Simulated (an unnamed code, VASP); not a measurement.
# SnTe: VASP beside the unnamed code

Wanted: the spread between two codes on one cell, functional and k mesh. The cell is taken from a series of runs on this material, whose earlier steps may have relaxed, scaled, displaced or heated it; both programs get it as it stands.

Method: plane waves, with VASP 6.6.1 beside it; PBEsol, in the unnamed code.

## 1. Starting point

It takes space group P6_3/mmc (No. 194, hexagonal). The conventional cell has a = 4.304 Å, b = 4.304 Å, c = 7.843 Å, α = 90.00°, β = 90.00°, γ = 120.00°. Nearest to Sn lie 6 Te at 3.17 Å. Nearest to Te lie 6 Sn at 3.17 Å. Farther neighbours and most contacts between anions are not listed.

As a file:

```cif
data_structure
_symmetry_space_group_name_H-M 'P6_3/mmc'
_symmetry_Int_Tables_number 194
_cell_length_a 4.3042
_cell_length_b 4.3042
_cell_length_c 7.8429
_cell_angle_alpha 90.000
_cell_angle_beta 90.000
_cell_angle_gamma 120.000
_cell_volume 125.83
loop_
_atom_site_label
_atom_site_type_symbol
_atom_site_symmetry_multiplicity
_atom_site_Wyckoff_symbol
_atom_site_fract_x
_atom_site_fract_y
_atom_site_fract_z
_atom_site_occupancy
Sn1 Sn 2 a 0.00000 0.00000 0.50000 1
Te1 Te 2 d 0.66667 0.33333 0.25000 1
```

## 2. VASP: zone-centre phonons, PBEsol

Second derivatives magnify differences that forces hide, and they need a tight electronic threshold.

Lines of VASP's logs that name or quote its potential files are left out.

Contents of INCAR:

```
SYSTEM = SnTe
PREC = Accurate
ENCUT = 600
EDIFF = 1E-08
NELM = 120
ISMEAR = 1
SIGMA = 0.2
LREAL = .FALSE.
ALGO = Normal
GGA = PS
NBANDS = 34
LORBIT = 11
LWAVE = .FALSE.
LCHARG = .FALSE.
ISIF = 2
IBRION = 8
LASPH = .TRUE.
GGA_COMPAT = .FALSE.
KPAR = 2
```

Contents of POSCAR:

```
SnTe
1.0
    4.3041874885      0.0000000000      0.0000000000
   -2.1520937443      3.7275357077      0.0000000000
    0.0000000000      0.0000000000      7.8429053851
Sn Te
2 2
Direct
    0.0000000000      0.0000000000      0.5000000000
    0.0000000000      0.0000000000      0.0000000000
    0.6666666667      0.3333333333      0.2500000000
    0.3333333333      0.6666666667      0.7500000000
```

Contents of KPOINTS:

```
Automatic mesh
0
Gamma
12 12 6
0 0 0
```

Potentials, in the order of the species: Sn_sv_GW and Te (PBE family, release 64).

The run is started by

```bash
$ mpirun -np 2 vasp_std
```

Numbers of over 12 decimals in the logs are rounded to 6 here.

The log of the run:

```text
[banner, memory and clock lines left out]
running    2 mpi-ranks, on    1 nodes
 distrk:  each k-point on    1 cores,    2 groups
 distr:  one band on    1 cores,    1 groups

 POSCAR found type information on POSCAR SnTe
 POSCAR found :  2 types and       4 ions
|                                                                             |
|               ----> ADVICE to this user running VASP <----                  |
|                                                                             |
|     You enforced a specific xc type in the INCAR file but a different       |
|     [... a line on the potential file left out ...]
|     I HOPE YOU KNOW WHAT YOU ARE DOING!                                     |
|                                                                             |

 LDA part: xc-table for (Slater+PW92), standard interpolation
 POSCAR, INCAR and KPOINTS ok, starting setup
 FFT: planning ... GRIDC
 FFT: planning ... GRID_SOFT
 FFT: planning ... GRID
 WAVECAR not read
 entering main loop
       N       E                     dE             d eps       ncg     rms          rms(c)
DAV:   1     0.110752046408E+04    0.11075E+04   -0.36964E+04  6664   0.227E+03
DAV:   2     0.892136223265E+02   -0.10183E+04   -0.99719E+03  5574   0.872E+02
DAV:   3    -0.114502440143E+02   -0.10066E+03   -0.98003E+02  8730   0.362E+02
DAV:   4    -0.164817261380E+02   -0.50315E+01   -0.49607E+01  8328   0.579E+01
DAV:   5    -0.166703931183E+02   -0.18867E+00   -0.18835E+00  8696   0.996E+00    0.692E+00
DAV:   6    -0.165549448632E+02    0.11545E+00   -0.37066E-01  9352   0.690E+00    0.425E+00
DAV:   7    -0.165518103762E+02    0.31345E-02   -0.12378E-01  7912   0.177E+00    0.659E-01
DAV:   8    -0.165491557736E+02    0.26546E-02   -0.17822E-02  7240   0.137E+00    0.351E-01
DAV:   9    -0.165492818336E+02   -0.12606E-03   -0.19387E-03  7328   0.545E-01    0.128E-01
DAV:  10    -0.165493242651E+02   -0.42432E-04   -0.26202E-04  9068   0.238E-01    0.383E-02
DAV:  11    -0.165493235281E+02    0.73705E-06   -0.13267E-05  8540   0.377E-02    0.199E-02
DAV:  12    -0.165493233444E+02    0.18371E-06   -0.74514E-06  7492   0.150E-02    0.158E-02
DAV:  13    -0.165493229408E+02    0.40361E-06   -0.86682E-07  6786   0.967E-03    0.690E-03
DAV:  14    -0.165493231472E+02   -0.20637E-06   -0.28495E-07  5674   0.351E-03    0.144E-03
DAV:  15    -0.165493231191E+02    0.28096E-07   -0.26905E-08  4618   0.225E-03    0.178E-03
DAV:  16    -0.165493230932E+02    0.25831E-07   -0.23143E-09  2968   0.794E-04    0.792E-04
DAV:  17    -0.165493230775E+02    0.15718E-07   -0.15346E-09  2936   0.858E-04    0.139E-04
DAV:  18    -0.165493230766E+02    0.94406E-09   -0.77436E-10  2908   0.681E-04
   1 F= -.16549323E+02 E0= -.16548936E+02  d E =-.116063E-02
 Linear response reoptimize wavefunctions to high precision
DAV:   1    -0.165493230826E+02   -0.60791E-08   -0.50951E-10  2936   0.584E-04
DAV:   2    -0.165493230828E+02   -0.15461E-09   -0.36687E-10  2878   0.455E-04
DAV:   3    -0.165493230828E+02   -0.14552E-10   -0.28959E-10  2868   0.459E-04
 Linear response DOF=           4
 Linear response progress:
  Degree of freedom:   1/  4
       N       E                     dE             d eps       ncg     rms          rms(c)
RMM:   1    -0.147121817306E+01   -0.14712E+01   -0.63727E+03 16470   0.260E+03
RMM:   2    -0.172369456552E+01   -0.25248E+00   -0.11531E+00 33825   0.176E+01    0.213E-01
RMM:   3    -0.174902802742E+01   -0.25333E-01   -0.23719E-01 33543   0.593E+00    0.136E-01
RMM:   4    -0.174353046970E+01    0.54976E-02   -0.29832E-02 31482   0.228E+00    0.857E-02
RMM:   5    -0.174317352752E+01    0.35694E-03   -0.62459E-03 35376   0.993E-01    0.454E-02
RMM:   6    -0.174324072178E+01   -0.67194E-04   -0.16394E-03 31840   0.524E-01    0.108E-02
RMM:   7    -0.174325946767E+01   -0.18746E-04   -0.59732E-04 37417   0.271E-01    0.596E-03
RMM:   8    -0.174319424226E+01    0.65225E-04   -0.26266E-04 36632   0.147E-01    0.293E-03
RMM:   9    -0.174320447600E+01   -0.10234E-04   -0.12147E-04 40592   0.767E-02    0.236E-03
RMM:  10    -0.174317265201E+01    0.31824E-04   -0.38047E-05 39848   0.492E-02    0.368E-03
RMM:  11    -0.174326127293E+01   -0.88621E-04   -0.11118E-05 37180   0.332E-02    0.786E-04
RMM:  12    -0.174328170064E+01   -0.20428E-04   -0.10063E-05 41200   0.222E-02    0.573E-04
RMM:  13    -0.174328337752E+01   -0.16769E-05   -0.28140E-07 39677   0.130E-02    0.460E-04
RMM:  14    -0.174328345964E+01   -0.82128E-07   -0.11225E-06 41136   0.922E-03    0.434E-04
RMM:  15    -0.174328095191E+01    0.25077E-05    0.46833E-06 38045   0.599E-03    0.381E-04
RMM:  16    -0.174329509722E+01   -0.14145E-04   -0.16748E-06 41962   0.442E-03    0.223E-04
RMM:  17    -0.174329965618E+01   -0.45590E-05    0.57349E-06 38141   0.298E-03    0.167E-04
RMM:  18    -0.174330035008E+01   -0.69390E-06    0.22460E-07 41950   0.223E-03    0.165E-04
RMM:  19    -0.174330070851E+01   -0.35843E-06    0.14883E-06 41437   0.158E-03    0.156E-04
RMM:  20    -0.174330101867E+01   -0.31016E-06   -0.18516E-07 39739   0.123E-03    0.147E-04
 first order change of Fermi-energy   0.26917E-04
 force on displaced ion       1 direction 1 :  -1.540   0.000   0.000
 Linear response progress:
  Degree of freedom:   2/  4
       N       E                     dE             d eps       ncg     rms          rms(c)
RMM:   1    -0.154317259620E+01   -0.15432E+01   -0.63740E+03  6804   0.260E+03
RMM:   2    -0.179229426665E+01   -0.24912E+00   -0.11954E+00 13760   0.167E+01    0.237E-01
RMM:   3    -0.182427487208E+01   -0.31981E-01   -0.28633E-01 14104   0.537E+00    0.167E-01
RMM:   4    -0.181602287295E+01    0.82520E-02   -0.31907E-02 13305   0.233E+00    0.103E-01
RMM:   5    -0.181552253571E+01    0.50034E-03   -0.69786E-03 14560   0.949E-01    0.555E-02
RMM:   6    -0.181540749637E+01    0.11504E-03   -0.16328E-03 14480   0.530E-01    0.129E-02
RMM:   7    -0.181531401721E+01    0.93479E-04   -0.65092E-04 15848   0.253E-01    0.878E-03
RMM:   8    -0.181531890857E+01   -0.48914E-05   -0.32848E-04 15934   0.132E-01    0.823E-03
RMM:   9    -0.181528035323E+01    0.38555E-04   -0.17976E-04 16516   0.735E-02    0.152E-02
RMM:  10    -0.181543001875E+01   -0.14967E-03   -0.11069E-04 16054   0.561E-02    0.105E-02
RMM:  11    -0.181544779927E+01   -0.17781E-04    0.46469E-05 16964   0.312E-02    0.888E-03
RMM:  12    -0.181543501354E+01    0.12786E-04   -0.11593E-06 17027   0.211E-02    0.687E-03
RMM:  13    -0.181539421730E+01    0.40796E-04    0.47253E-06 15499   0.163E-02    0.285E-03
RMM:  14    -0.181543000767E+01   -0.35790E-04   -0.64779E-05 16890   0.102E-02    0.160E-03
[...]
RMM:  18    -0.181546577077E+01   -0.62824E-05   -0.35533E-05 16622   0.313E-03    0.792E-05
RMM:  19    -0.181545990056E+01    0.58702E-05    0.13540E-06 16517   0.202E-03    0.675E-05
RMM:  20    -0.181546000321E+01   -0.10265E-06   -0.13383E-05 17226   0.146E-03    0.833E-05
RMM:  21    -0.181545900766E+01    0.99555E-06   -0.29364E-06 17380   0.109E-03    0.256E-05
RMM:  22    -0.181546076496E+01   -0.17573E-05   -0.20733E-05 17289   0.854E-04    0.361E-05
RMM:  23    -0.181545934124E+01    0.14237E-05   -0.42525E-06 16588   0.700E-04    0.330E-05
RMM:  24    -0.181545989657E+01   -0.55533E-06   -0.76154E-06 16820   0.591E-04    0.333E-05
RMM:  25    -0.181545912418E+01    0.77240E-06   -0.20652E-06 17354   0.495E-04    0.313E-05
 first order change of Fermi-energy   0.89003E-04
 force on displaced ion       1 direction 3 :   0.000  -0.000  -3.824
 Linear response progress:
  Degree of freedom:   3/  4
       N       E                     dE             d eps       ncg     rms          rms(c)
RMM:   1    -0.490557711531E-01   -0.49056E-01    0.38226E-02 37605   0.152E+00
RMM:   2    -0.463662866365E-01    0.26895E-02   -0.55616E-03 40950   0.526E-01    0.112E-01
RMM:   3    -0.466210014104E-01   -0.25471E-03   -0.19063E-03 44724   0.295E-01    0.225E-02
RMM:   4    -0.466961932699E-01   -0.75192E-04   -0.54738E-04 41526   0.177E-01    0.375E-02
RMM:   5    -0.468003117367E-01   -0.10412E-03   -0.13849E-04 39635   0.843E-02    0.138E-02
RMM:   6    -0.468200201798E-01   -0.19708E-04   -0.34535E-05 48215   0.459E-02    0.320E-03
RMM:   7    -0.468171331902E-01    0.28870E-05   -0.10395E-05 49234   0.228E-02    0.334E-03
RMM:   8    -0.468160647804E-01    0.10684E-05   -0.22285E-06 47936   0.131E-02    0.339E-03
RMM:   9    -0.468166134318E-01   -0.54865E-06   -0.81347E-07 49685   0.635E-03    0.374E-03
 first order change of Fermi-energy  -0.12419E-04
 force on displaced ion       3 direction 1 :  -2.665  -0.000   0.000
 Linear response progress:
  Degree of freedom:   4/  4
       N       E                     dE             d eps       ncg     rms          rms(c)
RMM:   1    -0.653146993092E-01   -0.65315E-01    0.46863E-02 12832   0.234E+00
RMM:   2    -0.613788926067E-01    0.39358E-02   -0.50720E-03 11796   0.641E-01    0.116E-01
RMM:   3    -0.614847964342E-01   -0.10590E-03   -0.15515E-03 14498   0.355E-01    0.278E-02
RMM:   4    -0.615712042296E-01   -0.86408E-04   -0.55337E-04 14775   0.183E-01    0.486E-02
RMM:   5    -0.616260493439E-01   -0.54845E-04   -0.14366E-04 14150   0.936E-02    0.281E-02
RMM:   6    -0.616762775565E-01   -0.50228E-04   -0.41903E-05 14584   0.491E-02    0.129E-02
RMM:   7    -0.616673606654E-01    0.89169E-05   -0.58983E-06 14278   0.262E-02    0.459E-03
RMM:   8    -0.616659322073E-01    0.14285E-05   -0.42778E-06 13474   0.158E-02    0.489E-03
RMM:   9    -0.616684716853E-01   -0.25395E-05   -0.19556E-06 14823   0.903E-03    0.321E-03
RMM:  10    -0.616686062409E-01   -0.13456E-06   -0.78589E-07 13913   0.484E-03    0.144E-03
RMM:  11    -0.616671213106E-01    0.14849E-05   -0.67055E-07 14944   0.318E-03    0.412E-04
RMM:  12    -0.616669336397E-01    0.18767E-06   -0.37524E-07 14235   0.166E-03    0.106E-03
RMM:  13    -0.616671480707E-01   -0.21443E-06   -0.21217E-07 15120   0.934E-04    0.158E-04
RMM:  14    -0.616670059279E-01    0.14214E-06   -0.10887E-07 16653   0.499E-04    0.562E-05
RMM:  15    -0.616669666843E-01    0.39244E-07   -0.18774E-07 14443   0.295E-04    0.816E-05
RMM:  16    -0.616669397521E-01    0.26932E-07   -0.20591E-08 14816   0.229E-04    0.621E-05
RMM:  17    -0.616669345639E-01    0.51883E-08   -0.57429E-08 14577   0.160E-04    0.313E-05
 first order change of Fermi-energy  -0.46746E-04
 force on displaced ion       3 direction 3 :   0.000  -0.000  -2.596
 Linear response finished
```

OUTCAR, selected parts (step 2):

```text
ion  position               nearest neighbor table
   1  0.000  0.000  0.500-   3 3.17   4 3.17   3 3.17   4 3.17   3 3.17   4 3.17
   2  0.000  0.000  0.000-   3 3.17   4 3.17   3 3.17   4 3.17   3 3.17   4 3.17
   3  0.667  0.333  0.250-   1 3.17   2 3.17   1 3.17   2 3.17   1 3.17   2 3.17
   4  0.333  0.667  0.750-   1 3.17   2 3.17   1 3.17   2 3.17   1 3.17   2 3.17

  LATTYP: Found a hexagonal cell.
 ALAT       =     4.3041874885
 C/A-ratio  =     1.8221570055

 Subroutine GETGRP returns: Found 24 space group operations
 (whereof 12 operations were pure point group operations)

The static configuration has the point symmetry D_3d.
 The point group associated with its full space group is D_6h.

 Found     76 irreducible k-points:

   k-points           NKPTS =     76   k-points in BZ     NKDIM =     76   number of bands    NBANDS=     34

   dimension x,y,z NGX =    36 NGY =   36 NGZ =   64
   dimension x,y,z NGXF=    72 NGYF=   72 NGZF=  128

   ENCUT  =  600.0 eV  44.10 Ry    6.64 a.u.   8.60  8.60 15.66*2*pi/ulx,y,z

   NELECT =      56.0000    total number of electrons

 k-points in reciprocal lattice and weights: Automatic mesh
   0.00000000  0.00000000  0.00000000       0.001
   0.08333333 -0.00000000  0.00000000       0.007
   0.16666667 -0.00000000  0.00000000       0.007
   0.25000000 -0.00000000  0.00000000       0.007
   0.33333333 -0.00000000  0.00000000       0.007
   0.41666667 -0.00000000  0.00000000       0.007
   0.50000000 -0.00000000  0.00000000       0.003
   0.08333333  0.08333333  0.00000000       0.007
   0.16666667  0.08333333  0.00000000       0.014
[...]
0.33333333  0.25000000  0.50000000       0.014
   0.33333333  0.33333333  0.50000000       0.002

 average (electrostatic) potential at core
       1-132.6301       2-132.6301       3 -88.0362       4 -88.0362

  Total       -0.2345781     -0.2345781     -0.2181123      0.0000000     -0.0000000      0.0000000
  in kB       -2.9868136     -2.9868136     -2.7771595      0.0000000     -0.0000000      0.0000000
  external PRESSURE =      -2.9169289 kB  Pullay stress =       0.0000000 kB

  energy-cutoff  :      600.00
  volume of cell :      125.83
      direct lattice vectors                 reciprocal lattice vectors
     4.304187489  0.000000000  0.000000000     0.232331887  0.134136877  0.000000000
    -2.152093744  3.727535708  0.000000000     0.000000000  0.268273755  0.000000000
     0.000000000  0.000000000  7.842905385     0.000000000  0.000000000  0.127503769

 POSITION                                       TOTAL-FORCE (eV/Angst)
 -----------------------------------------------------------------------------------
      0.00000      0.00000      3.92145         0.000000      0.000000      0.000000
      0.00000      0.00000      0.00000         0.000000      0.000000      0.000000
      2.15209      1.24251      1.96073         0.000000     -0.000000     -0.000000
     -0.00000      2.48502      5.88218        -0.000000      0.000000      0.000000
 -----------------------------------------------------------------------------------
    total drift:                                0.000000      0.000000      0.000000

 Eigenvectors and eigenvalues of the dynamical matrix
 ----------------------------------------------------

   1 f  =    3.990398 THz    25.072412 2PiTHz  133.105360 cm-1    16.502954 meV
             X         Y         Z           dx          dy          dz
      0.000000  0.000000  3.921453     0.000000   -0.000000   -0.707107
      0.000000  0.000000  0.000000     0.000000   -0.000000    0.707107
      2.152094  1.242512  1.960726     0.000000   -0.000000   -0.000000
     -0.000000  2.485024  5.882179     0.000000   -0.000000   -0.000000

   2 f  =    3.137133 THz    19.711185 2PiTHz  104.643477 cm-1    12.974132 meV
             X         Y         Z           dx          dy          dz
      0.000000  0.000000  3.921453    -0.000000    0.000000    0.000000
      0.000000  0.000000  0.000000    -0.000000    0.000000    0.000000
      2.152094  1.242512  1.960726    -0.000000    0.000000   -0.707107
     -0.000000  2.485024  5.882179     0.000000   -0.000000    0.707107

   3 f  =    2.665709 THz    16.749142 2PiTHz   88.918471 cm-1    11.024480 meV
             X         Y         Z           dx          dy          dz
      0.000000  0.000000  3.921453    -0.000000   -0.000000   -0.000000
      0.000000  0.000000  0.000000    -0.000000   -0.000000    0.000000
      2.152094  1.242512  1.960726     0.459547   -0.537417    0.000000
     -0.000000  2.485024  5.882179    -0.459547    0.537417    0.000000

   4 f  =    2.665709 THz    16.749142 2PiTHz   88.918471 cm-1    11.024480 meV
             X         Y         Z           dx          dy          dz
      0.000000  0.000000  3.921453    -0.000000    0.000000   -0.000000
      0.000000  0.000000  0.000000    -0.000000    0.000000    0.000000
      2.152094  1.242512  1.960726     0.537417    0.459547   -0.000000
     -0.000000  2.485024  5.882179    -0.537417   -0.459547   -0.000000

   5 f  =    2.513754 THz    15.794382 2PiTHz   83.849808 cm-1    10.396047 meV
             X         Y         Z           dx          dy          dz
      0.000000  0.000000  3.921453     0.327865   -0.383424   -0.000000
      0.000000  0.000000  0.000000     0.327865   -0.383424    0.000000
      2.152094  1.242512  1.960726    -0.322004    0.376569    0.000000
     -0.000000  2.485024  5.882179    -0.322004    0.376569    0.000000

   6 f  =    2.513754 THz    15.794382 2PiTHz   83.849808 cm-1    10.396047 meV
             X         Y         Z           dx          dy          dz
      0.000000  0.000000  3.921453     0.383424    0.327865   -0.000000
      0.000000  0.000000  0.000000     0.383424    0.327865    0.000000
      2.152094  1.242512  1.960726    -0.376569   -0.322004   -0.000000
     -0.000000  2.485024  5.882179    -0.376569   -0.322004   -0.000000

   7 f  =    1.767801 THz    11.107421 2PiTHz   58.967495 cm-1     7.311034 meV
             X         Y         Z           dx          dy          dz
      0.000000  0.000000  3.921453     0.459545   -0.537418   -0.000000
      0.000000  0.000000  0.000000    -0.459545    0.537418    0.000000
      2.152094  1.242512  1.960726     0.000000   -0.000000    0.000000
     -0.000000  2.485024  5.882179    -0.000000    0.000000    0.000000

   8 f  =    1.767801 THz    11.107421 2PiTHz   58.967495 cm-1     7.311034 meV
             X         Y         Z           dx          dy          dz
      0.000000  0.000000  3.921453    -0.537418   -0.459545   -0.000000
      0.000000  0.000000  0.000000     0.537418    0.459545    0.000000
      2.152094  1.242512  1.960726    -0.000000   -0.000000    0.000000
     -0.000000  2.485024  5.882179    -0.000000    0.000000    0.000000

   9 f  =    0.327907 THz     2.060302 2PiTHz   10.937809 cm-1     1.356115 meV
             X         Y         Z           dx          dy          dz
      0.000000  0.000000  3.921453     0.000000   -0.000000   -0.078461
      0.000000  0.000000  0.000000     0.000000   -0.000000   -0.078461
      2.152094  1.242512  1.960726     0.000000   -0.000000   -0.702740
     -0.000000  2.485024  5.882179     0.000000   -0.000000   -0.702740

  10 f/i=    0.022702 THz     0.142643 2PiTHz    0.757270 cm-1     0.093890 meV
             X         Y         Z           dx          dy          dz
      0.000000  0.000000  3.921453     0.385913    0.310744   -0.000000
      0.000000  0.000000  0.000000     0.385913    0.310744   -0.000000
      2.152094  1.242512  1.960726     0.392938    0.316401   -0.000000
     -0.000000  2.485024  5.882179     0.392938    0.316401   -0.000000

  11 f/i=    0.022702 THz     0.142643 2PiTHz    0.757270 cm-1     0.093890 meV
             X         Y         Z           dx          dy          dz
      0.000000  0.000000  3.921453    -0.310744    0.385913   -0.000000
      0.000000  0.000000  0.000000    -0.310744    0.385913   -0.000000
      2.152094  1.242512  1.960726    -0.316401    0.392938   -0.000000
     -0.000000  2.485024  5.882179    -0.316401    0.392938   -0.000000

  12 f/i=    0.425871 THz     2.675828 2PiTHz   14.205538 cm-1     1.761261 meV
             X         Y         Z           dx          dy          dz
      0.000000  0.000000  3.921453     0.000000    0.000000    0.702740
      0.000000  0.000000  0.000000     0.000000    0.000000    0.702740
      2.152094  1.242512  1.960726     0.000000    0.000000   -0.078461
     -0.000000  2.485024  5.882179     0.000000    0.000000   -0.078461

 ELASTIC MODULI CONTR FROM IONIC RELAXATION (kBar)
 Direction    XX          YY          ZZ          XY          YZ          ZX
 --------------------------------------------------------------------------------
 XX        -119.3894    119.3894      0.0000      0.0000     -0.0000      0.0000
 YY         119.3894   -119.3894      0.0000      0.0000      0.0000     -0.0000
 ZZ           0.0000      0.0000     -0.0000     -0.0000     -0.0000      0.0000
 XY           0.0000      0.0000     -0.0000   -119.3894      0.0000     -0.0000
 YZ          -0.0000      0.0000     -0.0000      0.0000     -0.0000      0.0000
 ZX           0.0000     -0.0000      0.0000     -0.0000      0.0000     -0.0000
 --------------------------------------------------------------------------------
```

[end of part 1 of 2]

[Lines on the potential files, build, host, timing and source positions are cut from VASP's logs without a mark.]

[Logs are printed without paths, hosts, clocks, repeated set-up lines and the standing remarks that a program may print on its own settings, such as how far it seeks lower states.]

[Hosts, paths, dates, database ids (printed as entryN), source tags and the programs' standing remarks are cut or masked in the printed files.]

[VASP runs that did not converge can be left out without a line of their own.]
